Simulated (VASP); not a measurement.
# BaC2 (I4/mmm) in VASP: a series of runs

Runs on BaC2. Level: r2SCAN. Tasks: single point.

All numbers are computed with VASP 6.6.1; they aren't measurements. Logs are shortened: lines on timing, memory, paths and dates and some standing lists are left out, and cuts for length are marked.

### 1 The cell of the first run

The structure is tetragonal, space group I4/mmm (No. 139). The conventional cell has a = 4.627 Å, b = 4.627 Å, c = 7.269 Å, α = 90.00°, β = 90.00°, γ = 90.00°. Within 4.0 Å of Ba (site symmetry 4/mmm) lie 10 C at 3.00 to 3.33 Å. Within 1.7 Å of C (site symmetry 4mm) lie 1 C at 1.26 Å.

### 2 Single point, r2SCAN (strain +0.050 along x and y, +0.000 along z)

Contents of POSCAR:

```
BaC2
1.0
   -2.3136970500      2.3136970500      3.6344930000
    2.3136970500     -2.3136970500      3.6344930000
    2.3136970500      2.3136970500     -3.6344930000
Ba C
1 2
Direct
    0.0000000000      0.0000000000      0.0000000000
    0.5870080000      0.5870080000      0.0000000000
    0.4129920000      0.4129920000      0.0000000000
```

Contents of INCAR.step1:

```
SYSTEM = BaC2
ALGO = Normal
EDIFF = 1E-4
ENCUT = 520
GGA = PE
ISMEAR = 0
LASPH = .TRUE.
LCHARG = .FALSE.
LREAL = .FALSE.
LWAVE = .TRUE.
NBANDS = 16
NELM = 100
PREC = Accurate
SIGMA = 0.05
```

Contents of INCAR.step2:

```
SYSTEM = BaC2
ALGO = Normal
EDIFF = 1E-6
ENCUT = 520
ISIF = 2
ISMEAR = 0
ISTART = 1
LASPH = .TRUE.
LCHARG = .TRUE.
LELF = .TRUE.
LMIXTAU = .TRUE.
LREAL = .FALSE.
LVHAR = .TRUE.
LWAVE = .FALSE.
METAGGA = R2SCAN
NBANDS = 16
NELM = 100
PREC = Accurate
SIGMA = 0.05
```

Contents of KPOINTS:

```
k-points
0
G
  10 10 10
  0 0 0
```

Potentials or basis: VASP PAW PBE potentials, release 64 (Ba_sv, C).

The run is started by

```bash
> cat potpaw_PBE.64/Ba_sv/POTCAR potpaw_PBE.64/C/POTCAR > POTCAR
> cp INCAR.step1 INCAR
> mpirun -np 1 vasp_std > vasp.out
> cp INCAR.step2 INCAR
> mpirun -np 1 vasp_std > vasp.out
```

OUTCAR:

```text
SYSTEM = BaC2
   EDIFF = 1E-6
   ENCUT = 520
   ISIF = 2
   ISMEAR = 0
   ISTART = 1
   LASPH = .TRUE.
   LREAL = .FALSE.
   METAGGA = R2SCAN
   NELM = 100
   PREC = Accurate

 ion  position               nearest neighbor table
   1  0.000  0.000  0.000-   2 3.00   3 3.00   2 3.33   3 3.33   2 3.33   2 3.33   2 3.33   3 3.33
                             3 3.33   3 3.33
   2  0.587  0.587  0.000-   3 1.26   1 3.00   1 3.33   1 3.33   1 3.33   1 3.33
   3  0.413  0.413  0.000-   2 1.26   1 3.00   1 3.33   1 3.33   1 3.33   1 3.33

  LATTYP: Found a body centered tetragonal cell.
 ALAT       =     4.6273941000
 C/A-ratio  =     1.5708595038

  Lattice vectors:

 A1 = (  -2.3136970500,   2.3136970500,   3.6344930000)
 A2 = (   2.3136970500,  -2.3136970500,   3.6344930000)
 A3 = (   2.3136970500,   2.3136970500,  -3.6344930000)

Analysis of symmetry for initial positions (statically):
=====================================================================
 Subroutine PRICEL returns:
 Original cell was already a primitive cell.

 Routine SETGRP: Setting up the symmetry group for a
 body centered tetragonal supercell.

 Subroutine GETGRP returns: Found 16 space group operations
 (whereof 16 operations were pure point group operations)
 out of a pool of 16 trial point group operations.

The static configuration has the point symmetry D_4h.

Analysis of symmetry for dynamics (positions and initial velocities):
=====================================================================
 Subroutine PRICEL returns:
 Original cell was already a primitive cell.

 Routine SETGRP: Setting up the symmetry group for a
 body centered tetragonal supercell.

 Subroutine GETGRP returns: Found 16 space group operations
 (whereof 16 operations were pure point group operations)
 out of a pool of 16 trial point group operations.

The dynamic configuration has the point symmetry D_4h.

 Subroutine INISYM returns: Found 16 space group operations
 (whereof 16 operations are pure point group operations),
 and found     1 'primitive' translations

----------------------------------------------------------------------------------------

                                     Primitive cell

  volume of cell :      77.8246

  direct lattice vectors                    reciprocal lattice vectors
    -2.313697050  2.313697050  3.634493000     0.000000000  0.216104351  0.137570770
     2.313697050 -2.313697050  3.634493000     0.216104351  0.000000000  0.137570770
     2.313697050  2.313697050 -3.634493000     0.216104351  0.216104351  0.000000000

  length of vectors
     4.890391339  4.890391339  4.890391339     0.256177297  0.256177297  0.305617704

  position of ions in fractional coordinates (direct lattice)
     0.000000000  0.000000000  0.000000000
     0.587008000  0.587008000  0.000000000
     0.412992000  0.412992000  0.000000000

  ion indices of the primitive-cell ions
   primitive index   ion index
                 1           1
                 2           2
                 3           3

----------------------------------------------------------------------------------------

 KPOINTS: k-points

Automatic generation of k-mesh.
 Grid dimensions read from file:
 generate k-points for:   10   10   10

 Generating k-lattice:

  Cartesian coordinates                     Fractional coordinates (reciprocal lattice)
     0.000000000  0.021610435  0.013757077     0.100000000 -0.000000000  0.000000000
     0.021610435  0.000000000  0.013757077    -0.000000000  0.100000000  0.000000000
     0.021610435  0.021610435  0.000000000     0.000000000  0.000000000  0.100000000

  Length of vectors
     0.025617730  0.025617730  0.030561770

  Shift w.r.t. Gamma in fractional coordinates (k-lattice)
     0.000000000  0.000000000  0.000000000

 Subroutine IBZKPT returns following result:
 ===========================================

 Found    102 irreducible k-points:

 Following reciprocal coordinates:
            Coordinates               Weight
  0.000000  0.000000  0.000000      1.000000
  0.100000  0.000000 -0.000000      8.000000
  0.200000  0.000000 -0.000000      8.000000
  0.300000  0.000000 -0.000000      8.000000
  0.400000 -0.000000  0.000000      8.000000
  0.500000  0.000000 -0.000000      4.000000
[... 16 lines left out ...]
  0.300000  0.300000  0.000000      8.000000
  0.400000  0.300000  0.000000     16.000000
 [... further k-points ...]
   k-points           NKPTS =    102   k-points in BZ     NKDIM =    102   number of bands    NBANDS=     16
   number of dos      NEDOS =    301   number of ions     NIONS =      3
   total plane-waves  NPLWV =  46656
   dimension x,y,z NGX =    36 NGY =   36 NGZ =   36
   dimension x,y,z NGXF=    72 NGYF=   72 NGZF=   72
   ions per type =               1   2
   NGX,Y,Z   is equivalent  to a cutoff of  12.24, 12.24, 12.24 a.u.
   NGXF,Y,Z  is equivalent  to a cutoff of  24.48, 24.48, 24.48 a.u.
 SYSTEM =  BaC2
   PREC   = accura    normal or accurate (medium, high low for compatibility)
   ISTART =      1    job   : 0-new  1-cont  2-samecut
   ICHARG =      0    charge: 1-file 2-atom 10-const
   ISPIN  =      1    spin polarized calculation?
   LNONCOLLINEAR =      F non collinear calculations
   LSORBIT =      F    spin-orbit coupling
   LASPH  =      T    aspherical Exc in radial PAW
   ENCUT  =  520.0 eV  38.22 Ry    6.18 a.u.   9.09  9.09  9.09*2*pi/ulx,y,z
   NELM   =    100;   NELMIN=  2; NELMDL=  0     # of ELM steps
   EDIFF  = 0.1E-05   stopping-criterion for ELM
   LREAL  =      F    real-space projection
   EDIFFG = 0.1E-04   stopping-criterion for IOM
   NSW    =      0    number of steps for IOM
   IBRION =     -1    ionic relax: 0-MD 1-quasi-New 2-CG
   NFREE  =      0    steps in history (QN), initial steepest desc. (CG)
   ISIF   =      2    stress and relaxation
   ISYM   =      2    0-nonsym 1-usesym 2-fastsym
   POTIM  = 0.5000    time-step for ionic-motion
   TEBEG  =    0.0;   TEEND  =   0.0 temperature during run
   PSTRESS=    0.0 pullay stress
   NELECT =      18.0000    total number of electrons
   NUPDOWN=      -1.0000    fix difference up-down
   EMIN   =  10.00;   EMAX   =-10.00  energy-range for DOS
   EFERMI =   0.00;   METHOD = LEGACY
   ISMEAR =     0;   SIGMA  =   0.05  broadening in eV -4-tet -1-fermi 0-gaus
   EFERMI_NEDOS =   21; number of points for ismear=-14 and -15
   IALGO  =     38    algorithm
   IMIX   =      4    mixing-type and parameters
     AMIX     =   0.40;   BMIX     =  1.00
     AMIX_MAG =   1.60;   BMIX_MAG =  1.00
  volume/ion in A,a.u.               =      25.94       175.06
  Fermi-wavevector in a.u.,A,eV,Ry     =   1.004909  1.899003 13.739735  1.009842
  Thomas-Fermi vector in A             =   2.137555
   LORBIT       =      0    0 simple, 1 ext, 2 COOP (PROOUT), +10 PAW based schemes
   METAGGA = R2SCAN    functional components
   LHFCALC =     F    Hartree Fock is set to
   AEXX    =    0.0000 exact exchange contribution
   IVDW    =     0    specifies the selected vdW correction
   LEPSILON=     F    determine dielectric tensor
   LRPA    =     F    only Hartree local field effects (RPA)
 non-spin polarized calculation
 Gauss-broadening in eV      SIGMA  =   0.05
  energy-cutoff  :      520.00
  volume of cell :       77.82
 maximum number of plane-waves:      2120
   NGX = 19   NGY = 19   NGZ = 19

 number of electron      18.0000000 magnetization

 Free energy of the ion-electron system (eV)
  ---------------------------------------------------
  ext. energy  EPLUGINS =         0.00000000
  ---------------------------------------------------
  free energy    TOTEN  =       -46.41146859 eV

  energy without entropy =      -46.41146859  energy(sigma->0) =      -46.41146859

 E-fermi :   0.0021     XC(G=0):  -8.4999

 val. band max:       -0.3179591640   @ k =   0.3000   0.2000   0.2000
 cond. band min:       1.8343544832   @ k =   0.5000   0.5000  -0.0000
 fundamental gap:      2.1523136471
 Fermi energy:         0.0021157027

 k-point     1 :       0.0000    0.0000    0.0000
  band No.  band energies     occupation
      1     -27.4013      2.00000
      2     -12.9306      2.00000
      3     -12.0871      2.00000
      4     -12.0871      2.00000
      5     -11.9639      2.00000
      6      -3.0181      2.00000
[... 8 lines left out ...]
     15       8.2761      0.00000
     16       8.8002      0.00000

 k-point     2 :       0.1000    0.0000   -0.0000
  band No.  band energies     occupation
      1     -27.3994      2.00000
      2     -12.9919      2.00000
      3     -12.0872      2.00000
      4     -12.0436      2.00000
      5     -11.9575      2.00000
      6      -3.1445      2.00000
[... 8 lines left out ...]
     15       8.2181      0.00000
     16       9.0745      0.00000

 k-point     3 :       0.2000    0.0000   -0.0000
  band No.  band energies     occupation
      1     -27.3945      2.00000
      2     -13.1266      2.00000
      3     -12.0872      2.00000
      4     -12.0096      2.00000
      5     -11.8864      2.00000
      6      -3.3927      2.00000
[... 8 lines left out ...]
     15       7.9464      0.00000
     16       8.7187      0.00000

 k-point     4 :       0.3000    0.0000   -0.0000
  band No.  band energies     occupation
      1     -27.3884      2.00000
      2     -13.2635      2.00000
      3     -12.0871      2.00000
      4     -12.0175      2.00000
      5     -11.7782      2.00000
      6      -3.6232      2.00000
[... 8 lines left out ...]
     15       7.3401      0.00000
     16       8.0392      0.00000

 k-point     5 :       0.4000   -0.0000    0.0000
  band No.  band energies     occupation
      1     -27.3835      2.00000
      2     -13.3599      2.00000
      3     -12.0871      2.00000
      4     -12.0281      2.00000
      5     -11.7006      2.00000
      6      -3.7783      2.00000
[... 8 lines left out ...]
     15       7.3531      0.00000
     16       7.7184      0.00000

 k-point     6 :       0.5000    0.0000   -0.0000
  band No.  band energies     occupation
      1     -27.3816      2.00000
      2     -13.3943      2.00000
      3     -12.0871      2.00000
      4     -12.0323      2.00000
      5     -11.6731      2.00000
      6      -3.8326      2.00000
[... 8 lines left out ...]
     15       7.8252      0.00000
     16       7.9189      0.00000

 k-point     7 :       0.1000    0.1000   -0.0000
  band No.  band energies     occupation
      1     -27.3968      2.00000
      2     -13.0489      2.00000
      3     -12.1085      2.00000
      4     -12.0238      2.00000
      5     -11.9217      2.00000
      6      -3.3732      2.00000
[... 8 lines left out ...]
     15       8.0130      0.00000
     16       8.7182      0.00000

 k-point     8 :       0.2000    0.1000   -0.0000
  band No.  band energies     occupation
      1     -27.3916      2.00000
      2     -13.1575      2.00000
      3     -12.1213      2.00000
      4     -12.0176      2.00000
      5     -11.8476      2.00000
      6      -3.5941      2.00000
[... 8 lines left out ...]
     15       7.4443      0.00000
     16       8.3090      0.00000

 k-point     9 :       0.3000    0.1000   -0.0000
  band No.  band energies     occupation
      1     -27.3859      2.00000
      2     -13.2670      2.00000
      3     -12.1213      2.00000
      4     -12.0271      2.00000
      5     -11.7723      2.00000
      6      -3.7485      2.00000
[... 8 lines left out ...]
     15       7.4364      0.00000
     16       7.9171      0.00000
[... 172 lines left out ...]
 k-point    19 :       0.5000    0.2000    0.0000
  band No.  band energies     occupation
      1     -27.3785      2.00000
      2     -13.2681      2.00000
      3     -12.1602      2.00000
      4     -12.0600      2.00000
      5     -11.8236      2.00000
      6      -3.6169      2.00000
[... 8 lines left out ...]
     15       7.9975      0.00000
     16       8.1010      0.00000

 k-point    20 :      -0.4000    0.2000   -0.0000
  band No.  band energies     occupation
      1     -27.3814      2.00000
      2     -13.2385      2.00000
      3     -12.1500      2.00000
      4     -12.0437      2.00000
      5     -11.8451      2.00000
      6      -3.4300      2.00000
[... 8 lines left out ...]
     15       8.0189      0.00000
     16       8.3247      0.00000

 k-point    21 :      -0.3000    0.2000    0.0000
  band No.  band energies     occupation
      1     -27.3863      2.00000
      2     -13.1899      2.00000
      3     -12.1492      2.00000
      4     -12.0187      2.00000
      5     -11.8595      2.00000
      6      -3.2254      2.00000
[... 8 lines left out ...]
     15       7.6565      0.00000
     16       8.3598      0.00000

 k-point    22 :      -0.2000    0.2000    0.0000
  band No.  band energies     occupation
      1     -27.3912      2.00000
      2     -13.1433      2.00000
      3     -12.1375      2.00000
      4     -11.9987      2.00000
      5     -11.8754      2.00000
      6      -3.1063      2.00000
[... 8 lines left out ...]
     15       7.9735      0.00000
     16       8.3018      0.00000

 k-point    23 :       0.3000    0.3000    0.0000
  band No.  band energies     occupation
      1     -27.3779      2.00000
      2     -13.1982      2.00000
      3     -12.2480      2.00000
      4     -12.0630      2.00000
      5     -11.8419      2.00000
      6      -3.7200      2.00000
[... 8 lines left out ...]
     15       7.8083      0.00000
     16       8.1360      0.00000

 k-point    24 :       0.4000    0.3000    0.0000
  band No.  band energies     occupation
      1     -27.3756      2.00000
      2     -13.1542      2.00000
      3     -12.2622      2.00000
      4     -12.0850      2.00000
      5     -11.9085      2.00000
      6      -3.5879      2.00000
[... 8 lines left out ...]
     15       7.8051      0.00000
     16       8.2484      0.00000

 [... further k-points ...]
[... 5 lines left out ...]
  --------------------------------------------------------------------------------------
  -------------------------------------------------------------------------------------
  Total       -1.8988905     -1.8988905     -1.0770683      0.0000000     -0.0000000      0.0000000
  in kB      -39.0925220    -39.0925220    -22.1736407      0.0000000     -0.0000000      0.0000000
  external PRESSURE =     -33.4528949 kB  Pullay stress =       0.0000000 kB

 VOLUME and BASIS-vectors are now :
 -----------------------------------------------------------------------------
  energy-cutoff  :      520.00
  volume of cell :       77.82
      direct lattice vectors                 reciprocal lattice vectors
    -2.313697050  2.313697050  3.634493000     0.000000000  0.216104351  0.137570770
     2.313697050 -2.313697050  3.634493000     0.216104351  0.000000000  0.137570770
     2.313697050  2.313697050 -3.634493000     0.216104351  0.216104351  0.000000000

 POSITION                                       TOTAL-FORCE (eV/Angst)
 -----------------------------------------------------------------------------------
      0.00000      0.00000      0.00000         0.000000      0.000000     -0.000000
      0.00000      0.00000      4.26695        -0.000000     -0.000000     -0.384434
      0.00000      0.00000      3.00203         0.000000      0.000000      0.384434
 -----------------------------------------------------------------------------------
    total drift:                                0.000000      0.000000      0.000000

  FREE ENERGIE OF THE ION-ELECTRON SYSTEM (eV)
  ---------------------------------------------------
  free  energy   TOTEN  =       -46.4114685935 eV

  energy  without entropy=      -46.4114685935  energy(sigma->0) =      -46.41146859
```

Run time: 7 min. Hardware: 1 thread of Intel Xeon 6975P-C (Granite Rapids), shared host; peak memory 0.3 GiB.

What came out:

```
Free energy            : -46.4115 eV
Pressure               : -3.3 GPa
Largest force          : 0.384 eV/Å
Band gap on the k mesh : 2.15 eV (least direct gap 2.85 eV)
```

Forces in eV/Å, atoms in the order of the input:
```
Ba   0.000  0.000  0.000
C    0.000  0.000 -0.384
C    0.000  0.000  0.384
```

Stress tensor (GPa, compression positive):
```
-3.91  0.00  0.00
 0.00 -3.91  0.00
 0.00  0.00 -2.22
```

Caveat: the cell differs from its parent crystal (strain +0.050 along x and y, +0.000 along z); the cell stands under tension; the PAW data sets were made with another functional, which shifts forces and pressure a little; spin-orbit coupling is left out, which moves the levels of the heavy elements.

### 3 Single point, r2SCAN (strain +0.050 along x and y, +0.050 along z)

Contents of POSCAR:

```
BaC2
1.0
   -2.3136970500      2.3136970500      3.8162176500
    2.3136970500     -2.3136970500      3.8162176500
    2.3136970500      2.3136970500     -3.8162176500
Ba C
1 2
Direct
    0.0000000000      0.0000000000      0.0000000000
    0.5870080000      0.5870080000      0.0000000000
    0.4129920000      0.4129920000      0.0000000000
```

Contents of INCAR.step1:

```
ALGO     = Normal         # electronic algorithm
EDIFF    = 1E-4           # SCF threshold, eV
ENCUT    = 520            # plane-wave cutoff, eV
GGA      = PE             # functional
ISMEAR   = 0              # smearing method
LASPH    = T              # aspherical terms in the spheres
LCHARG   = F              # write CHGCAR
LREAL    = F              # projectors in reciprocal space
LWAVE    = T              # write WAVECAR
NBANDS   = 16             # bands
NELM     = 60             # most SCF steps
PREC     = Accurate       # precision mode
SIGMA    = 0.05           # smearing width, eV
```

Contents of INCAR.step2:

```
ALGO     = Normal         # electronic algorithm
EDIFF    = 1E-6           # SCF threshold, eV
ENCUT    = 520            # plane-wave cutoff, eV
ISIF     = 2              # what is computed and relaxed
ISMEAR   = 0              # smearing method
ISTART   = 1            
LASPH    = T              # aspherical terms in the spheres
LCHARG   = T              # write CHGCAR
LELF     = T              # ELF
LMIXTAU  = T            
LREAL    = F              # projectors in reciprocal space
LVHAR    = T            
LWAVE    = F              # write WAVECAR
METAGGA  = R2SCAN         # meta-GGA
NBANDS   = 16             # bands
NELM     = 60             # most SCF steps
PREC     = Accurate       # precision mode
SIGMA    = 0.05           # smearing width, eV
```

Contents of KPOINTS:

```
k-points
0
Gamma
  10 10 10
```

Potentials or basis: VASP PAW PBE potentials, release 64 (Ba_sv, C).

The run is started by

```bash
> cat potpaw_PBE.64/Ba_sv/POTCAR potpaw_PBE.64/C/POTCAR > POTCAR
> cp INCAR.step1 INCAR
> mpirun -np 1 vasp_std > vasp.out
> cp INCAR.step2 INCAR
> mpirun -np 1 vasp_std > vasp.out
```

Run time: 9.9 min. Hardware: 1 thread of Intel Xeon 6975P-C (Granite Rapids), shared host; peak memory 0.34 GiB.

The run converged. Its results:

```
Free energy            : -46.1811 eV
Pressure               : -8.0 GPa
Largest force          : 4.047 eV/Å
Band gap on the k mesh : 2.17 eV (least direct gap 2.67 eV)
```

Forces in eV/Å, atoms in the order of the input:
```
Ba   0.000  0.000  0.000
C    0.000  0.000 -4.047
C    0.000  0.000  4.047
```

Stress tensor (GPa, compression positive):
```
 -4.17   0.00   0.00
  0.00  -4.17   0.00
  0.00   0.00 -15.74
```

Levels at points of the mesh, in eV from the valence-band top:
```csv
k point,band 6,band 7,band 8,band 9,band 10,band 11,band 12,band 13
"(0.00, 0.00, 0.00)",-2.98,-1.33,-0.46,-0.46,3.68,3.68,4.25,4.92
"(0.50, 0.00, 0.00)",-3.61,-1.46,-1.09,-0.03,4.92,5.48,5.85,6.11
"(0.50, 0.50, 0.00)",-3.13,-0.96,-0.59,-0.50,2.17,5.68,6.42,7.60
"(0.50, 0.50, 0.50)",-3.44,-0.64,-0.64,-0.07,3.33,5.90,6.48,6.48
```

Caveat: the cell differs from its parent crystal (strain +0.050 along x and y, +0.050 along z); the stress differs along the axes, from -16 to -4 GPa; the PAW data sets were made with another functional, which shifts forces and pressure a little; spin-orbit coupling is left out, which moves the levels of the heavy elements.
